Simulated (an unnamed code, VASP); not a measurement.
# NaHF2 in two plane-wave programs, part 2 of 2

Aim: how closely do two programs agree when they are given the same cell, functional and k mesh? The cell is taken from a series of runs on this material, whose earlier steps may have relaxed, scaled, displaced or heated it; both programs get it as it stands.

VASP 6.6.1 and the unnamed code.

So far: Starting point; VASP: relaxation of cell and atoms, PBEsol with D3(BJ).

**3. The unnamed code: relaxation of cell and atoms, PBEsol with D3(BJ)**

Level of this step: the unnamed code beside VASP: Kohn-Sham DFT, plane waves, PBEsol with D3(BJ) (unnamed code).

The unnamed code runs on its default PAW (the set named soft_2) files.

The same cell, functional and mesh now go to the unnamed code, which takes its cutoff from its data sets.

input.yaml

```yaml
crystal:
  lattice:
    - [2.4785411824, -2.8231569942, -0.0256043023]
    - [2.4785411824, 2.8231569942, -0.0256043023]
    - [-0.5375324893, 0.0, 3.0937329482]
  atoms:
    - { symbol: Na, position: [0.2613265296, 0.7386734704, 0.5] }
    - { symbol: H, position: [0.9018517978, 0.0981482022, 0.0] }
    - { symbol: F, position: [0.1295378496, 0.2886141769, 0.9006883906] }
    - { symbol: F, position: [0.7113858231, 0.8704621504, 0.0993116094] }
kpoints:
  mp_grid: { grid: [6, 6, 8] }
hamiltonian:
  xc: pbesol
  dispersion: d3bj
scf:
  occupations: { method: fixed }
output:
  forces: true
  stress: true
  eigenvalues: true
relax:
  adjacent_minimum: "off"
  f_tol: 0.001
  max_steps: 60
  cell: { stress_tol: 0.01 }
```

Started as:

```console
> dft run input.yaml --threads 2 --pin off --max-ram 5120MiB --backend cpu --events-out ev --progress --plain --runs-dir out
```

Numbers of over 12 decimals in the logs are rounded to 6 here.

Output:

```text
Engine: dft, aarch64-unknown-linux-gnu
Pseudopotentials: kind: paw
Pseudopotential: Na, paw, valence charge 9, recommended cutoff 420 eV (normal), Na.paw
Pseudopotential: H, paw, valence charge 1, recommended cutoff 420 eV (normal), H.paw
Pseudopotential: F, paw, valence charge 7, recommended cutoff 420 eV (normal), F.paw
Functional definition: PBEsol
  exchange = pbesol_x
  correlation = pbesol_c
Crystal: 4 atoms, lattice volume = 43.218 Å³
Basis set: ecut = 420 eV, 853 PW (Γ), exchange–correlation on 54×54×48 points (8 copies of the dense FFT grid, shifted against one another)
Bands: 16, of which v1, the nominal top of the filled ones, is band 12 counted from 1 (11 counted from 0)
Symmetry: 2 space group operations
Space group: C2 (ITA 5), of the structure as read, at distance tolerance 3.5e-5 Å
k-points: 89 of 288 (time reversal used)
Non-local potential: Na, projectors of the file, l = 0: 3, l = 1: 2, l = 2: 1
Non-local potential: H, projectors of the file, l = 0: 2, l = 1: 1
Non-local potential: F, projectors of the file, l = 0: 2, l = 1: 2, l = 2: 1
PAW form: soft (Blöchl's): semilocal exchange-correlation on the pseudo side does not see the compensation charge
PAW frozen core: Na, regenerated for the run's functional, and the local potential with it (the file was generated under x = pbe(κ = 0.804, μ = 0.219515), c = pbe(β = 0.066725))
PAW frozen core: F, regenerated for the run's functional, and the local potential with it (the file was generated under x = pbe(κ = 0.804, μ = 0.219515), c = pbe(β = 0.066725))
PAW one-centre angular grid: Na, 110 points (default); XC on 64 Gauss nodes
PAW one-centre angular grid: H, 110 points (default); XC on 64 Gauss nodes
PAW one-centre angular grid: F, 110 points (default); XC on 64 Gauss nodes
Initial density: superposition of atomic densities (neutral atoms: chi_scale 0, normalization atom), corrected by the library's trained network
Initial wavefunctions: pseudopotential atomic-orbital guess
Functional: x = pbesol(κ = 0.804, μ = 0.123457), c = pbesol(β = 0.046)
SCF iter   1: F=—  HF=-3095.956987 eV  |F-HF|=—  |Δ(HF+E_count)|=         —  Δρ=1.04e-2  dr2=2.74e-2  ethr=1.77e-3  ⟨swp⟩=4.1  Hψ=6664  notcnv=0  defer=118
preconditioner: auto → none  [insulator: Δε(μ)=6.538 eV  Ē_g=22.714 eV  n_scr=12 (ndim 8)  ℏωp=26.5 eV  f_vac=0.182  ε∞_Penn≈2.4]
SCF iter   2: F=—  HF=-3095.950192 eV  |F-HF|=—  |Δ(HF+E_count)|=   6.80e-3  Δρ=3.93e-3  dr2=3.36e-3  ethr=1.14e-4  ⟨swp⟩=2.0  Hψ=3176  notcnv=0  defer=178
SCF iter   3: F=—  HF=-3095.949263 eV  |F-HF|=—  |Δ(HF+E_count)|=   9.29e-4  Δρ=6.74e-4  dr2=7.84e-5  ethr=1.40e-5  ⟨swp⟩=2.0  Hψ=2197  notcnv=0  defer=178
SCF iter   4: F=—  HF=-3095.949416 eV  |F-HF|=—  |Δ(HF+E_count)|=   1.53e-4  Δρ=1.52e-4  dr2=3.61e-6  ethr=3.27e-7  ⟨swp⟩=2.5  Hψ=2400  notcnv=0  defer=178
iter 5 did not close the SCF: its close was put off for the readings that it lacked (scf_convergence_deferred on its scf_iter line)
SCF iter   5: F=-3095.949428 eV  HF=-3095.949428 eV  |F-HF|=6.22e-8  |Δ(HF+E_count)|=   1.13e-5  Δρ=1.54e-5  dr2=3.46e-8  ethr=1.50e-8  ⟨swp⟩=2.4  Hψ=2433  notcnv=0  defer=178
SCF iter   6: F=-3095.949428 eV  HF=-3095.949428 eV  |F-HF|=2.04e-9  |Δ(HF+E_count)|=   6.93e-8  Δρ=2.40e-6  dr2=1.01e-9  ethr=1.44e-10  ⟨swp⟩=5.4  Hψ=6921  notcnv=0
SCF 1 converged in 6 iterations: F = -3095.949428 eV  dr2 = 1.01e-9
  greatest PAW one-centre occupation: 0.999 electrons in one spin orbital (limit 2), on the Na atom at site 0 (counted from 0), in its partial waves of l = 0
relax step   1: F+E_penalty+E_count = -3095.94942766 eV  Δ(F+E_penalty+E_count) = +0.000e0 eV  max|allowed force component| = 5.084e-4 eV/Å  Δτ_max = 0.0000 Å  P = -0.005 GPa  Ω = 43.218 Å³  (6 SCF iters, dr2 threshold 1.00e-7 eV, accepted)
Initial density: handed on by an earlier stage of this run
Initial wavefunctions: pseudopotential atomic-orbital guess (no wavefunctions were taken with the density)
iter 1 solved again at ethr=1.06e-9 eV; its pass at ethr=3.10e-3 eV (dr2=2.55e-7 eV) is discarded
SCF iter   1: F=—  HF=-3095.949429 eV  |F-HF|=—  |Δ(HF+E_count)|=         —  Δρ=2.61e-6  dr2=1.23e-9  ethr=1.06e-9  ⟨swp⟩=3.3  Hψ=11151  notcnv=0  defer=177
preconditioner: auto → none  [insulator: Δε(μ)=6.677 eV  Ē_g=22.794 eV  n_scr=12 (ndim 8)  ℏωp=26.5 eV  f_vac=0.178  ε∞_Penn≈2.4]
SCF iter   2: F=—  HF=-3095.949428 eV  |F-HF|=—  |Δ(HF+E_count)|=   1.39e-6  Δρ=1.50e-6  dr2=3.54e-10  ethr=5.13e-12  ⟨swp⟩=2.9  Hψ=2848  notcnv=0  defer=177
SCF iter   3: F=—  HF=-3095.949428 eV  |F-HF|=—  |Δ(HF+E_count)|=  6.22e-10  Δρ=6.50e-7  dr2=7.98e-11  ethr=1.48e-12  ⟨swp⟩=2.0  Hψ=1967  notcnv=0  defer=177
SCF iter   4: F=—  HF=-3095.949428 eV  |F-HF|=—  |Δ(HF+E_count)|=  1.93e-10  Δρ=1.18e-7  dr2=3.11e-12  ethr=1.00e-12  ⟨swp⟩=2.5  Hψ=2051  notcnv=0  defer=177
SCF iter   5: F=-3095.949428 eV  HF=-3095.949428 eV  |F-HF|=4.55e-13  |Δ(HF+E_count)|=  1.05e-11  Δρ=3.08e-8  dr2=1.30e-13  ethr=1.00e-12  ⟨swp⟩=8.4  Hψ=7216  notcnv=0
SCF 2 converged in 5 iterations: F = -3095.949428 eV  dr2 = 1.30e-13
relax step   2: F+E_penalty+E_count = -3095.94942766 eV  Δ(F+E_penalty+E_count) = -3.279e-10 eV  max|allowed force component| = 5.015e-4 eV/Å  Δτ_max = 0.0000 Å  P = -0.005 GPa  Ω = 43.218 Å³  stress off target by 8.13e-3 GPa  SCF on the basis re-selected at this cell (its energy is not comparable with the rows above)  (5 SCF iters)
basis re-selected at this cell: Δ(F+E_penalty+E_count) = -3.279e-10 eV, ΔP = +0.000 GPa vs the last step (what re-selecting the basis moved, of the pressure what is left beyond the Pulay correction that the steps carried, after the strain that the cell walked since its last selection, with what the two solves' SCF thresholds leave and, on support functions, any second-order correction that the steps lacked; it is no  [...]
SCF converged after 5 iterations
Free energy (F): -3095.949428 eV
Harris-Foulkes:  -3095.949428 eV  (|F-HF|=4.55e-13)
Internal energy: -3095.949428 eV  (E = F + TS)
E sigma→0 (E₀):  -3095.949428 eV
Fermi energy:    -0.654991 eV
--- Per-component energies (eV) ---
  E_band       = -322.652043
  E_kinetic    = 547.854980
  E_local      = -2506.374945  (includes V_loc(G=0)·N_el)
  E_nonlocal   = 265.166336
  E_hartree    = 903.386317
  E_xc         = -205.021392
  E_vxc        = -264.632148  (∫ρ·V_xc dr)
  E_paw        = -641.493992  (= ΣΔE_a)
  E_vpaw       = -171.442231  (= ΣTr[D̂ρ^β])
  E_aug_tail   = 0.003333  (compensation charges beyond the density's cutoff)
  E_ewald      = -1459.302470
  E_disp       = -0.307173  (pairwise vdW)
  E_core_change = 0.139579  (= ΣΔE_core)
  E_smearing   = -0.000000  (= −TS)
  E_closure    = 0.000000  (closes the sum)
  Σ components = -3095.949428   (vs F -3095.949428, Δ=0.00e0)
--- Forces (eV/Å), atoms counted from 1 ---
  atom   1  Na    -0.00000000    -0.00037757     0.00000000
  atom   2  H      0.00000000    -0.00014779    -0.00000000
  atom   3  F      0.00050152     0.00026270    -0.00012116
  atom   4  F     -0.00050152     0.00026270     0.00012116
  max |Σ_I F_I| component: 3.12e-8 eV/Å
--- Stress (GPa, compression-positive) ---
       -0.000313       0.000000      -0.003849
        0.000000      -0.007407      -0.000000
       -0.003849      -0.000000      -0.006239
  P = ⅓ Tr σ = -0.0047 GPa (-0.047 kbar)
--- Band table (eV; the first three rows and the last of 89) ---
  k-point 0: bands = [... 8 lower, -1.3997, -1.3499, -1.1761, -1.1080, 6.0222, 12.5348, 15.2195, 16.2168]
  k-point 1: bands = [... 8 lower, -1.6556, -1.3632, -1.2124, -1.0363, 6.4177, 12.6297, 15.0433, 15.8174]
  k-point 2: bands = [... 8 lower, -1.7042, -1.4061, -1.2104, -1.0411, 7.4404, 12.7654, 13.9386, 16.0508]
  k-point 88: bands = [... 8 lower, -2.4603, -1.4606, -1.1701, -0.7478, 11.2485, 13.6762, 13.7469, 14.1307]
--- Relaxed structure (1 steps of the walk, 1 accepted, 1 SCFs on fresh bases) ---
  F+E_penalty+E_count = -3095.94942766 eV   max|allowed force component| = 5.015e-4 eV/Å   (the final SCF, on the basis selected at the relaxed cell)
  cell:  # Å, volume = 43.2179 Å³
    - [2.4785411824, -2.8231569942, -0.0256043023]
    - [2.4785411824, 2.8231569942, -0.0256043023]
    - [-0.5375324893, 0.0, 3.0937329482]
  atoms:
    - { symbol: Na, position: [0.261327, 0.738673, 0.500000] }
    - { symbol: H, position: [0.9018517978, 0.098148, -1.734723475976807e-18] }
    - { symbol: F, position: [0.1295378496, 0.2886141769, 0.9006883906] }
    - { symbol: F, position: [0.711386, 0.870462, 0.0993116094] }
```

Elapsed: 7.6 s, on 2 threads of Arm Neoverse V1, shared host; peak memory 0.36 GiB.

**4. Differences**

Known differences besides the potentials themselves: fixed occupations in the unnamed code, narrow Gaussian smearing in VASP; the data sets hold 24 valence electrons in the unnamed code (on its default PAW (the set named soft_2) files) and 22 in VASP; the cutoff is 420 eV in the unnamed code and 600 eV in VASP; the unnamed code makes its cores anew for this functional, VASP keeps those of its PBE data sets; the unnamed code adds a Pulay correction to the stress that steers its cell, VASP none. Total energies have different zeros and are not compared.

Both answers:

| quantity | unnamed code | VASP | difference |
| --- | --- | --- | --- |
| volume (Å³) | 43.22 | 42.80 | +0.98 % |
| edge a after relaxation, in the typed setting (Å) | 3.757 | 3.743 | +0.37 % |
| edge c after relaxation, in the typed setting (Å) | 3.140 | 3.131 | +0.30 % |

**5. Results**

| Item | Value |
| --- | --- |
| difference in volume (relaxation of cell and atoms, PBEsol with D3(BJ)) | 0.98 % |

What this shows: The difference in volume is 0.98 % (relaxation of cell and atoms, PBEsol with D3(BJ)), within the 1.2 % picked in this series as the mark of a large difference, as far as the stopping tolerances let one tell. The data sets hold unlike numbers of valence electrons (24 in the unnamed code and 22 in VASP), so part of the differences may come from the potentials. Such differences can come from data sets, numerical settings and the points named under the comparisons, not from the functional's error against experiment.

[Lines on the potential files, build, host, timing and source positions are cut from VASP's logs without a mark.]

[Logs are printed without paths, hosts, clocks, repeated set-up lines and the standing remarks that a program may print on its own settings, such as how far it seeks lower states.]

[Hosts, paths, dates, database ids (printed as entryN), source tags and the programs' standing remarks are cut or masked in the printed files.]

[VASP runs that did not converge can be left out without a line of their own.]
